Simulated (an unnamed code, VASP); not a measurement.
# TaC: VASP beside the unnamed code, part 2 of 2

Wanted: the spread between two codes on one cell, functional and k mesh. The cell is taken from a series of runs on this material, whose earlier steps may have relaxed, scaled, displaced or heated it; both programs get it as it stands.

VASP 6.6.1 and the unnamed code.

So far: The starting structure; the unnamed code: zone-centre phonons, PBEsol.

## Step 3: VASP: zone-centre phonons, PBEsol

Level of this step: PBEsol; plane waves and PAW (C, Ta_pv) (VASP).

The same cell, functional, mesh and smearing now go to VASP, with its own data sets.

Lines of VASP's logs that name or quote its potential files are left out.

Contents of INCAR:

```
SYSTEM = TaC
PREC = Accurate
ENCUT = 600
EDIFF = 1E-08
NELM = 120
ISMEAR = 1
SIGMA = 0.2
LREAL = .FALSE.
ALGO = Normal
GGA = PS
NBANDS = 13
LASPH = .TRUE.
LORBIT = 11
LWAVE = .FALSE.
LCHARG = .FALSE.
ISIF = 2
IBRION = 8
GGA_COMPAT = .FALSE.
KPAR = 2
```

Contents of POSCAR:

```
TaC
1.0
    0.0458161088      2.2405381478      2.2140566088
    2.2405381478      0.0458161088      2.2140566088
    2.2863542566      2.2863542566      0.0000000000
C Ta
1 1
Direct
    0.5000000000      0.5000000000      0.5000000000
    0.0000000000      0.0000000000      0.0000000000
```

Contents of KPOINTS:

```
Automatic mesh
0
Gamma
16 16 16
0 0 0
```

PAW data sets: C and Ta_pv (PBE family, release 64).

Run with:

```bash
> mpirun -np 2 vasp_std
```

Numbers of over 12 decimals in the logs are rounded to 6 here.

What it wrote:

```text
[banner, memory and clock lines left out]
running    2 mpi-ranks, on    1 nodes
 distrk:  each k-point on    1 cores,    2 groups
 distr:  one band on    1 cores,    1 groups

 POSCAR found type information on POSCAR C Ta
 POSCAR found :  2 types and       2 ions
|                                                                             |
|               ----> ADVICE to this user running VASP <----                  |
|                                                                             |
|     You enforced a specific xc type in the INCAR file but a different       |
|     [... a line on the potential file left out ...]
|     I HOPE YOU KNOW WHAT YOU ARE DOING!                                     |
|                                                                             |

 LDA part: xc-table for (Slater+PW92), standard interpolation
 POSCAR, INCAR and KPOINTS ok, starting setup
 FFT: planning ... GRIDC
 FFT: planning ... GRID_SOFT
 FFT: planning ... GRID
 WAVECAR not read
 entering main loop
       N       E                     dE             d eps       ncg     rms          rms(c)
DAV:   1     0.870990631996E+02    0.87099E+02   -0.86730E+03 16154   0.126E+03
DAV:   2    -0.236378199656E+02   -0.11074E+03   -0.10576E+03 19646   0.318E+02
DAV:   3    -0.267281112183E+02   -0.30903E+01   -0.30565E+01 19761   0.471E+01
DAV:   4    -0.267506523472E+02   -0.22541E-01   -0.22512E-01 18014   0.433E+00
DAV:   5    -0.267507981367E+02   -0.14579E-03   -0.14578E-03 19662   0.325E-01    0.245E+01
DAV:   6    -0.235750327268E+02    0.31758E+01   -0.84263E+00 18873   0.260E+01    0.915E+00
DAV:   7    -0.235313968807E+02    0.43636E-01   -0.41011E-01 18576   0.499E+00    0.590E+00
DAV:   8    -0.235021242956E+02    0.29273E-01   -0.11230E-01 19306   0.253E+00    0.109E+00
DAV:   9    -0.234969700165E+02    0.51543E-02   -0.14600E-02 18906   0.768E-01    0.125E-01
DAV:  10    -0.234969248222E+02    0.45194E-04   -0.79407E-04 20122   0.341E-01    0.427E-02
DAV:  11    -0.234968805643E+02    0.44258E-04   -0.83024E-05 19327   0.889E-02    0.927E-03
DAV:  12    -0.234968807138E+02   -0.14949E-06   -0.95589E-06 19261   0.269E-02    0.375E-03
DAV:  13    -0.234968802898E+02    0.42395E-06   -0.25291E-07 19715   0.464E-03    0.308E-03
DAV:  14    -0.234968802719E+02    0.17908E-07   -0.79800E-08 19371   0.221E-03    0.236E-04
DAV:  15    -0.234968802741E+02   -0.21707E-08   -0.17409E-09  8743   0.389E-04
   1 F= -.23496880E+02 E0= -.23497459E+02  d E =0.173677E-02
 Linear response reoptimize wavefunctions to high precision
DAV:   1    -0.234968802750E+02   -0.86447E-09   -0.22915E-10  9843   0.143E-04
DAV:   2    -0.234968802749E+02    0.10687E-10   -0.24548E-11  8248   0.444E-05
 Linear response DOF=           4
 Linear response progress:
  Degree of freedom:   1/  4
       N       E                     dE             d eps       ncg     rms          rms(c)
RMM:   1    -0.123147824940E+00   -0.12315E+00    0.34437E-02 63662   0.210E+00
RMM:   2    -0.119072669170E+00    0.40752E-02   -0.33267E-03 49522   0.397E-01    0.145E-01
RMM:   3    -0.119407305944E+00   -0.33464E-03   -0.78652E-04 43967   0.175E-01    0.686E-02
RMM:   4    -0.120240432576E+00   -0.83313E-03   -0.41840E-04 46683   0.122E-01    0.168E-02
RMM:   5    -0.120271735850E+00   -0.31303E-04   -0.16693E-05 51303   0.318E-02    0.306E-03
RMM:   6    -0.120279271336E+00   -0.75355E-05   -0.12633E-06 51044   0.736E-03    0.119E-03
RMM:   7    -0.120271219105E+00    0.80522E-05   -0.15205E-07 53169   0.232E-03    0.217E-04
RMM:   8    -0.120273364513E+00   -0.21454E-05   -0.32224E-08 53653   0.742E-04    0.114E-04
RMM:   9    -0.120272024548E+00    0.13400E-05   -0.11393E-08 52188   0.300E-04    0.159E-05
RMM:  10    -0.120272067972E+00   -0.43423E-07   -0.45471E-09 59171   0.917E-05    0.845E-06
RMM:  11    -0.120272145107E+00   -0.77135E-07   -0.48750E-09 55753   0.289E-05    0.161E-06
RMM:  12    -0.120272158515E+00   -0.13408E-07    0.38122E-10 54989   0.105E-05    0.129E-06
RMM:  13    -0.120272153829E+00    0.46863E-08   -0.14553E-09 41908   0.389E-06    0.374E-07
 first order change of Fermi-energy   0.29378E-04
 force on displaced ion       1 direction 1 : -11.696   0.321   0.000
 Linear response progress:
  Degree of freedom:   2/  4
       N       E                     dE             d eps       ncg     rms          rms(c)
RMM:   1    -0.123940283209E+00   -0.12394E+00    0.36001E-02 35498   0.215E+00
RMM:   2    -0.119822660748E+00    0.41176E-02   -0.35115E-03 27908   0.406E-01    0.149E-01
RMM:   3    -0.120155805708E+00   -0.33314E-03   -0.83857E-04 24723   0.181E-01    0.705E-02
RMM:   4    -0.121007197792E+00   -0.85139E-03   -0.43329E-04 26151   0.125E-01    0.174E-02
RMM:   5    -0.121047237060E+00   -0.40039E-04   -0.18277E-05 28667   0.332E-02    0.320E-03
RMM:   6    -0.121056983324E+00   -0.97463E-05   -0.14001E-06 28600   0.776E-03    0.131E-03
RMM:   7    -0.121048709819E+00    0.82735E-05   -0.17047E-07 29338   0.244E-03    0.222E-04
RMM:   8    -0.121051048293E+00   -0.23385E-05   -0.27077E-08 29806   0.784E-04    0.120E-04
RMM:   9    -0.121049763542E+00    0.12848E-05    0.41683E-09 29018   0.300E-04    0.147E-05
RMM:  10    -0.121049746786E+00    0.16756E-07   -0.88577E-09 33040   0.906E-05    0.822E-06
RMM:  11    -0.121049798955E+00   -0.52168E-07   -0.41555E-09 31152   0.271E-05    0.191E-06
RMM:  12    -0.121049816417E+00   -0.17462E-07    0.16439E-09 29928   0.962E-06    0.934E-07
RMM:  13    -0.121049815954E+00    0.46282E-09   -0.74649E-10 21013   0.350E-06    0.667E-07
 first order change of Fermi-energy  -0.95632E-05
 force on displaced ion       1 direction 3 :  -0.000   0.000 -13.801
 Linear response progress:
  Degree of freedom:   3/  4
       N       E                     dE             d eps       ncg     rms          rms(c)
RMM:   1    -0.142596764621E+00   -0.14260E+00    0.10881E+01 29211   0.267E+01
RMM:   2    -0.171550647412E+00   -0.28954E-01   -0.28391E-02 44457   0.162E+00    0.117E-01
RMM:   3    -0.170570042580E+00    0.98060E-03   -0.18806E-03 53485   0.323E-01    0.573E-02
RMM:   4    -0.169795719262E+00    0.77432E-03   -0.25916E-04 57512   0.124E-01    0.204E-02
RMM:   5    -0.169541208527E+00    0.25451E-03   -0.24061E-05 58302   0.288E-02    0.448E-03
RMM:   6    -0.169530100951E+00    0.11108E-04   -0.36970E-06 56004   0.988E-03    0.976E-04
RMM:   7    -0.169526848772E+00    0.32522E-05   -0.18887E-06 59584   0.335E-03    0.378E-04
RMM:   8    -0.169527796410E+00   -0.94764E-06   -0.52738E-07 58201   0.143E-03    0.104E-04
RMM:   9    -0.169528976701E+00   -0.11803E-05   -0.32878E-07 56033   0.685E-04    0.378E-05
RMM:  10    -0.169529357144E+00   -0.38044E-06   -0.19650E-07 58366   0.353E-04    0.157E-05
RMM:  11    -0.169529564089E+00   -0.20694E-06   -0.12417E-07 60421   0.194E-04    0.191E-06
RMM:  12    -0.169529564238E+00   -0.14955E-09   -0.78354E-08 61792   0.105E-04    0.225E-06
 first order change of Fermi-energy  -0.76951E-04
 force on displaced ion       2 direction 1 : -11.698   0.319   0.000
 Linear response progress:
  Degree of freedom:   4/  4
       N       E                     dE             d eps       ncg     rms          rms(c)
RMM:   1    -0.141294357669E+00   -0.14129E+00    0.11021E+01 16657   0.267E+01
RMM:   2    -0.170418518505E+00   -0.29124E-01   -0.27987E-02 24952   0.161E+00    0.125E-01
RMM:   3    -0.169376537158E+00    0.10420E-02   -0.19068E-03 29932   0.331E-01    0.613E-02
RMM:   4    -0.168575539153E+00    0.80100E-03   -0.27699E-04 31862   0.131E-01    0.209E-02
RMM:   5    -0.168330735716E+00    0.24480E-03   -0.26321E-05 32415   0.297E-02    0.502E-03
RMM:   6    -0.168311049744E+00    0.19686E-04   -0.79558E-06 31095   0.102E-02    0.103E-03
RMM:   7    -0.168306137820E+00    0.49119E-05   -0.48200E-06 32954   0.345E-03    0.360E-04
RMM:   8    -0.168307399375E+00   -0.12616E-05   -0.73257E-07 32718   0.146E-03    0.104E-04
RMM:   9    -0.168308588008E+00   -0.11886E-05   -0.46591E-07 31169   0.714E-04    0.384E-05
RMM:  10    -0.168309010490E+00   -0.42248E-06   -0.25386E-07 32510   0.380E-04    0.157E-05
RMM:  11    -0.168309191612E+00   -0.18112E-06   -0.14057E-07 34821   0.201E-04    0.180E-06
RMM:  12    -0.168309199216E+00   -0.76040E-08   -0.88116E-08 33740   0.110E-04    0.227E-06
 first order change of Fermi-energy   0.26208E-03
 force on displaced ion       2 direction 3 :   0.000   0.000 -13.802
 Linear response finished
```

From OUTCAR (step 3):

```text
ion  position               nearest neighbor table
   1  0.500  0.500  0.500-   2 2.21   2 2.21   2 2.24   2 2.24   2 2.24   2 2.24
   2  0.000  0.000  0.000-   1 2.21   1 2.21   1 2.24   1 2.24   1 2.24   1 2.24

  LATTYP: Found a body centered orthorhombic cell.
 ALAT       =     3.1038056732
 B/A-ratio  =     1.0417511721
 C/A-ratio  =     1.4266721837

 Subroutine GETGRP returns: Found  8 space group operations
 (whereof  8 operations were pure point group operations)

The static configuration has the point symmetry D_2h.

 Found    621 irreducible k-points:

   k-points           NKPTS =    621   k-points in BZ     NKDIM =    621   number of bands    NBANDS=     13

   dimension x,y,z NGX =    28 NGY =   28 NGZ =   28
   dimension x,y,z NGXF=    56 NGYF=   56 NGZF=   56

   ENCUT  =  600.0 eV  44.10 Ry    6.64 a.u.   6.29  6.29  6.46*2*pi/ulx,y,z

   NELECT =      15.0000    total number of electrons

 k-points in reciprocal lattice and weights: Automatic mesh
   0.00000000  0.00000000  0.00000000       0.000
   0.06250000  0.00000000  0.00000000       0.001
   0.12500000  0.00000000  0.00000000       0.001
   0.18750000  0.00000000  0.00000000       0.001
   0.25000000  0.00000000  0.00000000       0.001
   0.31250000  0.00000000  0.00000000       0.001
   0.37500000  0.00000000  0.00000000       0.001
   0.43750000  0.00000000  0.00000000       0.001
   0.50000000  0.00000000  0.00000000       0.000
[...]
0.25000000  0.25000000  0.50000000       0.000
  -0.25000000  0.25000000  0.50000000       0.000

 average (electrostatic) potential at core
       1 -46.9720       2 -35.0885

  Total       -0.9481652     -0.9481652      0.1037666     -1.0451374      0.0000000      0.0000000
  in kB      -68.3679917    -68.3679917      7.4821500    -75.3602253      0.0000000      0.0000000
  external PRESSURE =     -43.0846111 kB  Pullay stress =       0.0000000 kB

  energy-cutoff  :      600.00
  volume of cell :       22.22
      direct lattice vectors                 reciprocal lattice vectors
     0.045816109  2.240538148  2.214056609    -0.227819282  0.227819282  0.225829818
     2.240538148  0.045816109  2.214056609     0.227819282 -0.227819282  0.225829818
     2.286354257  2.286354257  0.000000000     0.218688770  0.218688770 -0.225829818

 POSITION                                       TOTAL-FORCE (eV/Angst)
 -----------------------------------------------------------------------------------
      2.28635      2.28635      2.21406         0.000000      0.000000      0.000000
      0.00000      0.00000      0.00000         0.000000      0.000000     -0.000000
 -----------------------------------------------------------------------------------
    total drift:                                0.000000      0.000000      0.000000

 Eigenvectors and eigenvalues of the dynamical matrix
 ----------------------------------------------------

   1 f  =   17.305004 THz   108.730550 2PiTHz  577.232817 cm-1    71.567716 meV
             X         Y         Z           dx          dy          dz
      2.286354  2.286354  2.214057     0.000000    0.000000    0.968374
      0.000000  0.000000  0.000000     0.000000    0.000000   -0.249502

   2 f  =   16.147881 THz   101.460131 2PiTHz  538.635344 cm-1    66.782241 meV
             X         Y         Z           dx          dy          dz
      2.286354  2.286354  2.214057    -0.684746    0.684746    0.000000
      0.000000  0.000000  0.000000     0.176416   -0.176416   -0.000000

   3 f  =   15.710355 THz    98.711072 2PiTHz  524.041037 cm-1    64.972779 meV
             X         Y         Z           dx          dy          dz
      2.286354  2.286354  2.214057    -0.684736   -0.684736   -0.000000
      0.000000  0.000000  0.000000     0.176456    0.176456    0.000000

   4 f/i=    0.000048 THz     0.000302 2PiTHz    0.001604 cm-1     0.000199 meV
             X         Y         Z           dx          dy          dz
      2.286354  2.286354  2.214057    -0.176416    0.176416    0.000000
      0.000000  0.000000  0.000000    -0.684746    0.684746    0.000000

   5 f/i=    0.000169 THz     0.001060 2PiTHz    0.005629 cm-1     0.000698 meV
             X         Y         Z           dx          dy          dz
      2.286354  2.286354  2.214057     0.000000   -0.000000    0.249502
      0.000000  0.000000  0.000000     0.000000   -0.000000    0.968374

   6 f/i=    0.000877 THz     0.005513 2PiTHz    0.029268 cm-1     0.003629 meV
             X         Y         Z           dx          dy          dz
      2.286354  2.286354  2.214057     0.176456    0.176456   -0.000000
      0.000000  0.000000  0.000000     0.684736    0.684736   -0.000000

 ELASTIC MODULI CONTR FROM IONIC RELAXATION (kBar)
 Direction    XX          YY          ZZ          XY          YZ          ZX
 --------------------------------------------------------------------------------
 XX           0.0000      0.0000      0.0000      0.0000      0.0000      0.0000
 YY           0.0000      0.0000      0.0000      0.0000      0.0000      0.0000
 ZZ           0.0000      0.0000      0.0000      0.0000      0.0000      0.0000
 XY           0.0000      0.0000      0.0000      0.0000      0.0000      0.0000
 YZ           0.0000      0.0000      0.0000      0.0000      0.0000      0.0000
 ZX           0.0000      0.0000      0.0000      0.0000      0.0000      0.0000
 --------------------------------------------------------------------------------
```

## Step 4: Differences

Known differences besides the potentials themselves: the data sets hold 17 valence electrons in the unnamed code (on its PAW soft_1 files) and 15 in VASP; the cutoff is 420 eV in the unnamed code and 600 eV in VASP; the unnamed code makes its cores anew for this functional, VASP keeps those of its PBE data sets. Total energies have different zeros and are not compared.

Both answers:

| quantity | unnamed code | VASP | difference |
| --- | --- | --- | --- |
| optical mode 1 (cm⁻¹) | 523.2 | 524.0 | -0.16 % |
| optical mode 2 (cm⁻¹) | 537.9 | 538.6 | -0.14 % |
| optical mode 3 (cm⁻¹) | 576.2 | 577.2 | -0.17 % |

Modes are paired by rising frequency, not by their patterns, so a pair may set unlike modes beside each other; they are those without the splitting of longitudinal modes.

## Step 5: Results

- r.m.s. difference of the optical zone-centre modes, each program's sorted by frequency (zone-centre phonons, PBEsol): 0.86 cm⁻¹

**Reading.** The r.m.s. difference of the optical zone-centre modes, each program's sorted by frequency is 0.86 cm⁻¹ (zone-centre phonons, PBEsol). The data sets hold unlike numbers of valence electrons (17 in the unnamed code and 15 in VASP), so part of the differences may come from the potentials. Such differences can come from data sets, numerical settings and the points named under the comparisons, not from the functional's error against experiment.

[Lines on the potential files, build, host, timing and source positions are cut from VASP's logs without a mark.]

[Logs are printed without paths, hosts, clocks, repeated set-up lines and the standing remarks that a program may print on its own settings, such as how far it seeks lower states.]

[Hosts, paths, dates, database ids (printed as entryN), source tags and the programs' standing remarks are cut or masked in the printed files.]

[VASP runs that did not converge can be left out without a line of their own.]
